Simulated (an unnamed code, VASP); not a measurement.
# Cross-check of NbN between VASP and the unnamed code, part 2 of 2

One calculation is typed for both programs; each brings its own data sets and cutoff. How far apart do they land? The cell is taken from a series of VASP runs on this material, whose earlier steps may have relaxed, scaled or displaced it; both programs get it as it stands.

VASP 6.6.1 and the unnamed code.

So far: Starting point; VASP: relaxation of cell and atoms, PBE.

## 3. The unnamed code: relaxation of cell and atoms, PBE

Level of this step: the unnamed code beside VASP: Kohn-Sham DFT, plane waves, PBE (unnamed code).

The unnamed code runs on its default PAW (the set named soft_2) files.

The same cell, functional, mesh and smearing now go to the unnamed code, which takes its cutoff from its data sets.

input.yaml reads:

```yaml
crystal:
  lattice:
    - [2.9963781482, 0.0, 0.0]
    - [-1.4981890741, 2.5949395957, 0.0]
    - [0.0, 0.0, 5.5928352494]
  atoms:
    - { symbol: Nb, position: [0.6666666667, 0.3333333333, 0.75] }
    - { symbol: Nb, position: [0.3333333333, 0.6666666667, 0.25] }
    - { symbol: "N", position: [0.0, 0.0, 0.5] }
    - { symbol: "N", position: [0.0, 0.0, 0.0] }
hamiltonian:
  xc: pbe
  pseudopotentials: { kind: paw }
kpoints:
  mp_grid: { grid: [14, 14, 6] }
scf:
  occupations: { method: gaussian, width: 0.05 }
relax:
  f_tol: 0.01
  max_steps: 60
  cell: { stress_tol: 0.05 }
output:
  forces: true
  stress: true
  write_density: true
  write_potential: true
  elf: true
  volumetric_format: npy
```

Started as:

```bash
$ dft run input.yaml --threads 4 --pin off --max-ram 9216MiB --backend cpu --events-out ev --progress --plain --runs-dir out
```

Numbers of over 12 decimals in the logs are rounded to 6 here.

What it wrote:

```text
Engine: dft, aarch64-unknown-linux-gnu
Pseudopotentials: kind: paw
Pseudopotential: Nb, paw, valence charge 13, recommended cutoff 420 eV (normal), Nb.paw
Pseudopotential: N, paw, valence charge 5, recommended cutoff 420 eV (normal), N.paw
Functional definition: PBE
  parameter kappa = 0.804
  parameter beta = 0.066725
  exchange = pbe_x(kappa = kappa, mu = beta*pi^2/3)
  correlation = pbe_c(beta = beta)
Crystal: 4 atoms, lattice volume = 43.487 Å³
Basis set: ecut = 420 eV, 835 PW (Γ), exchange–correlation on 48×48×80 points (8 copies of the dense FFT grid, shifted against one another)
Bands: 22, of which v1, the nominal top of the filled ones, is band 18 counted from 1 (17 counted from 0)
Symmetry: 24 space group operations
Space group: P63/mmc (ITA 194), of the structure as read, at distance tolerance 3.5e-5 Å
k-points: 96 of 1176
Non-local potential: Nb, projectors of the file, l = 0: 3, l = 1: 2, l = 2: 2, l = 3: 1
Non-local potential: N, projectors of the file, l = 0: 2, l = 1: 2, l = 2: 1
PAW form: soft (Blöchl's): semilocal exchange-correlation on the pseudo side does not see the compensation charge
PAW one-centre angular grid: Nb, 590 points (default); XC on 64 Gauss nodes
PAW one-centre angular grid: N, 110 points (default); XC on 64 Gauss nodes
Initial density: superposition of atomic densities (neutral atoms: chi_scale 0, normalization atom), corrected by the library's trained network
Initial wavefunctions: pseudopotential atomic-orbital guess
Functional: x = pbe(κ = 0.804, μ = 0.219515), c = pbe(β = 0.066725)
SCF iter   1: F=—  HF=-9877.031567 eV  |F-HF|=—  |Δ(HF+E_count)|=         —  Δρ=1.10e-2  dr2=2.15e-2  ethr=1.77e-3  ⟨swp⟩=5.6  Hψ=9466  notcnv=0
preconditioner: auto → Kerker (q_TF=auto, 2.644 Å⁻¹)  [metal: Δε(μ)=0.024 eV  Ē_g=8.885 eV  σ=0.050 eV  W_gap=0.27  n_scr=10 (ndim 8)  ℏωp=25.2 eV  f_vac=0.000  D(μ)=1.26/eV (n_scr^D=4)]
SCF iter   2: F=—  HF=-9877.032040 eV  |F-HF|=—  |Δ(HF+E_count)|=   4.73e-4  Δρ=6.50e-3  dr2=8.23e-3  ethr=5.99e-5  ⟨swp⟩=1.1  Hψ=2901  notcnv=0
SCF iter   3: F=—  HF=-9877.032416 eV  |F-HF|=—  |Δ(HF+E_count)|=   3.76e-4  Δρ=1.20e-3  dr2=7.25e-4  ethr=2.29e-5  ⟨swp⟩=2.4  Hψ=3050  notcnv=0
SCF iter   4: F=—  HF=-9877.032285 eV  |F-HF|=—  |Δ(HF+E_count)|=   1.31e-4  Δρ=4.52e-4  dr2=5.79e-5  ethr=2.01e-6  ⟨swp⟩=2.0  Hψ=2905  notcnv=0
SCF iter   5: F=—  HF=-9877.032311 eV  |F-HF|=—  |Δ(HF+E_count)|=   2.56e-5  Δρ=6.88e-5  dr2=1.12e-6  ethr=1.61e-7  ⟨swp⟩=2.7  Hψ=3563  notcnv=0
SCF iter   6: F=-9877.032311 eV  HF=-9877.032311 eV  |F-HF|=5.65e-9  |Δ(HF+E_count)|=   3.41e-7  Δρ=1.24e-5  dr2=5.51e-8  ethr=2.78e-10  ⟨swp⟩=8.2  Hψ=12843  notcnv=0
SCF 1 converged in 6 iterations: F = -9877.032311 eV  dr2 = 5.51e-8
  greatest PAW one-centre occupation: 0.998 electrons in one spin orbital (limit 2), on the Nb atom at site 1 (counted from 0), in its partial waves of l = 0
relax step   1: F+E_penalty+E_count = -9877.03231087 eV  Δ(F+E_penalty+E_count) = +0.000e0 eV  max|allowed force component| = 5.551e-17 eV/Å  Δτ_max = 0.0000 Å  P = -3.987 GPa  Ω = 43.487 Å³  (6 SCF iters, dr2 threshold 1.00e-7 eV, accepted)
[...]
relax step   2: F+E_penalty+E_count = -9877.03778415 eV  Δ(F+E_penalty+E_count) = -5.473e-3 eV  max|allowed force component| = 1.272e-16 eV/Å  Δτ_max = 0.0000 Å  P = +2.083 GPa  Ω = 42.658 Å³  energy of the carried Pulay correction = +2.143e-3 eV  (6 SCF iters, dr2 threshold 4.00e-7 eV, accepted)
[...]
relax step   3: F+E_penalty+E_count = -9877.04070749 eV  Δ(F+E_penalty+E_count) = -2.923e-3 eV  max|allowed force component| = 8.095e-17 eV/Å  Δτ_max = 0.0000 Å  P = +0.083 GPa  Ω = 42.919 Å³  energy of the carried Pulay correction = +1.452e-3 eV  (4 SCF iters, dr2 threshold 4.00e-7 eV, accepted)
[...]
relax step   4: F+E_penalty+E_count = -9877.04074113 eV  Δ(F+E_penalty+E_count) = -3.364e-5 eV  max|allowed force component| = 2.035e-16 eV/Å  Δτ_max = 0.0000 Å  P = +0.005 GPa  Ω = 42.930 Å³  energy of the carried Pulay correction = +1.426e-3 eV  (3 SCF iters, dr2 threshold 4.00e-7 eV, accepted)
[...]
relax step   5: F+E_penalty+E_count = -9877.03944684 eV  Δ(F+E_penalty+E_count) = +1.294e-3 eV  max|allowed force component| = 2.035e-16 eV/Å  Δτ_max = 0.0000 Å  P = -0.043 GPa  Ω = 42.930 Å³  stress off target by 4.82e-2 GPa  SCF on the basis re-selected at this cell (its energy is not comparable with the rows above)  (5 SCF iters)
basis re-selected at this cell: Δ(F+E_penalty+E_count) = +1.294e-3 eV, ΔP = -0.048 GPa vs the last step (what re-selecting the basis moved, of the pressure what is left beyond the Pulay correction that the steps carried, after the strain that the cell walked since its last selection, with what the two solves' SCF thresholds leave and, on support functions, any second-order correction that the steps lacked; it is no measure of the basis error at this ecutwfc). The dense FFT grid was sized anew with the basis: this SCF ran on 20×20×40 points, the steps before it on 24×24×40, so part of this shift can come from that change (see relax.cell in the input reference). [rest of the remark cut]
SCF converged after 5 iterations
Free energy (F): -9877.039447 eV
Harris-Foulkes:  -9877.039447 eV  (|F-HF|=5.46e-12)
Internal energy: -9877.037938 eV  (E = F + TS)
E sigma→0 (E₀):  -9877.038692 eV
Entropy (-TS):   -0.001509 eV (-0.377 meV/atom)
Fermi energy:    19.960758 eV
--- Per-component energies (eV) ---
  E_band       = -30.964873
  E_kinetic    = 1055.227448
  E_local      = -1462.588269  (includes V_loc(G=0)·N_el)
  E_nonlocal   = 326.508376
  E_hartree    = 441.875935
  E_xc         = -474.163229
  E_vxc        = -582.793409  (∫ρ·V_xc dr)
  E_paw        = -6399.838125  (= ΣΔE_a)
  E_vpaw       = -251.071125  (= ΣTr[D̂ρ^β])
  E_aug_tail   = 0.000203  (compensation charges beyond the density's cutoff)
  E_ewald      = -3364.060277
  E_smearing   = -0.001509  (= −TS)
  E_closure    = 0.000000  (closes the sum)
  Σ components = -9877.039447   (vs F -9877.039447, Δ=0.00e0)
--- Forces (eV/Å), atoms counted from 1 ---
  atom   1  Nb     0.00000000    -0.00000000    -0.00000000
  atom   2  Nb     0.00000000     0.00000000     0.00000000
  atom   3  N     -0.00000000     0.00000000     0.00000000
  atom   4  N     -0.00000000    -0.00000000     0.00000000
  max |Σ_I F_I| component: 1.85e-17 eV/Å
--- Stress (GPa, compression-positive) ---
       -0.048238       0.000000      -0.000000
       -0.000000      -0.048238      -0.000000
       -0.000000      -0.000000      -0.033656
  P = ⅓ Tr σ = -0.0434 GPa (-0.434 kbar)
--- Band table (eV; the first three rows and the last of 96) ---
  k-point 0: bands = [... 14 lower, 15.8992, 17.0949, 17.2058, 18.8949, 18.8949, 20.2679, 20.2679, 20.5559]
  k-point 1: bands = [... 14 lower, 15.7426, 15.8882, 18.2706, 19.1910, 19.1910, 20.4159, 20.4159, 20.5098]
  k-point 2: bands = [... 14 lower, 15.4245, 15.4245, 19.1898, 19.8817, 19.8817, 20.3189, 20.7131, 20.7131]
  k-point 95: bands = [... 14 lower, 15.0102, 15.0102, 19.2275, 19.2275, 21.6762, 21.6762, 23.3133, 23.3133]
--- Relaxed structure (4 steps of the walk, 4 accepted, 1 SCFs on fresh bases) ---
  F+E_penalty+E_count = -9877.03944684 eV   max|allowed force component| = 2.035e-16 eV/Å   (the final SCF, on the basis selected at the relaxed cell)
  cell:  # Å, volume = 42.9301 Å³
    - [2.983169, 0.0, 0.0]
    - [-1.491585, 2.583500, 0.0]
    - [0.0, 0.0, 5.570266]
  atoms:
    - { symbol: Nb, position: [0.666667, 0.333333, 0.750000] }
    - { symbol: Nb, position: [0.333333, 0.666667, 0.25] }
    - { symbol: N, position: [0, 0, 0.5] }
    - { symbol: N, position: [0, 0, 0] }
```

Run time: 6.1 s. Hardware: 4 threads of Arm Neoverse V1, shared host; peak memory 0.4 GiB; 23 s of CPU time.

## 4. Differences

Known differences besides the potentials themselves: both relaxations stop at a tolerance, which leaves soft axes loose, and VASP keeps its plane-wave basis; the cutoff is 420 eV in the unnamed code and 520 eV in VASP; the unnamed code adds a Pulay correction to the stress that steers its cell, VASP none. Total energies have different zeros and are not compared.

The two programs side by side:

```tsv
quantity	unnamed code	VASP	difference
volume (Å³)	42.93	42.86	+0.16 %
edge a after relaxation, in the typed setting (Å)	2.983	2.982	+0.05 %
edge c after relaxation, in the typed setting (Å)	5.570	5.567	+0.06 %
```

The walks stopped with -0.04 GPa left in the unnamed code and -0.05 GPa in VASP; each walk ends within a tolerance, so the volume difference is uncertain by about these residues over the bulk modulus, most in soft cells.

## 5. Outcome

```json
{
  "difference in volume (relaxation of cell and atoms, PBE)": "0.16 %"
}
```

**Reading.** The difference in volume is 0.16 % (relaxation of cell and atoms, PBE), within the 1.2 % picked in this series as the mark of a large difference, as far as the stopping tolerances let one tell. Such differences can come from data sets, numerical settings and the points named under the comparisons, not from the functional's error against experiment.

[Lines on the potential files, build, host, timing and source positions are cut from VASP's logs without a mark.]

[Logs are printed without paths, hosts, clocks, repeated set-up lines and the standing remarks that a program may print on its own settings, such as how far it seeks lower states.]

[Hosts, paths, dates, database ids (printed as entryN), source tags and the programs' standing remarks are cut or masked in the printed files.]
